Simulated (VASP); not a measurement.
TePd, 4 atoms in the cell. The structure is hexagonal, space group P6_3/mmc (No. 194). The conventional cell has a = 4.152 Å, b = 4.152 Å, c = 5.672 Å, α = 90.00°, β = 90.00°, γ = 120.00°. Te (site symmetry -6m2) has 6 Pd at 2.79 Å as nearest neighbours. Around Pd (site symmetry -3m) lie 6 Te at 2.79 Å and 2 Pd at 2.84 Å. 

```yaml
Program: VASP 6.6.1
Task: single point
Functional: PBE
Potentials_or_basis: VASP PAW PBE potentials, release 54 (Te, Pd)
Cutoff: 520 eV
k_mesh: 7 × 7 × 5
Occupations: gaussian, width 0.02 eV
Spin: no spin polarisation
Further_INCAR_settings: ALGO = Normal; EDIFF = 1.00e-06; NBANDS = 24
```

Potentials or basis: VASP PAW PBE potentials, release 54 (Te, Pd).

Launch:

```bash
$ python run.py
```

Hardware: 1 thread of Intel(R) Xeon(R) Platinum 8259CL CPU @ 2.50GHz (Skylake/Cascade Lake) (shared host).

Q: How long does it take, and how much memory?

A: Wall time 42 s on 1 thread of Intel(R) Xeon(R) Platinum 8259CL CPU @ 2.50GHz (Skylake/Cascade Lake), with other jobs on the host, peak memory 0.22 GiB. Counts: scf iterations 15, k points 24.
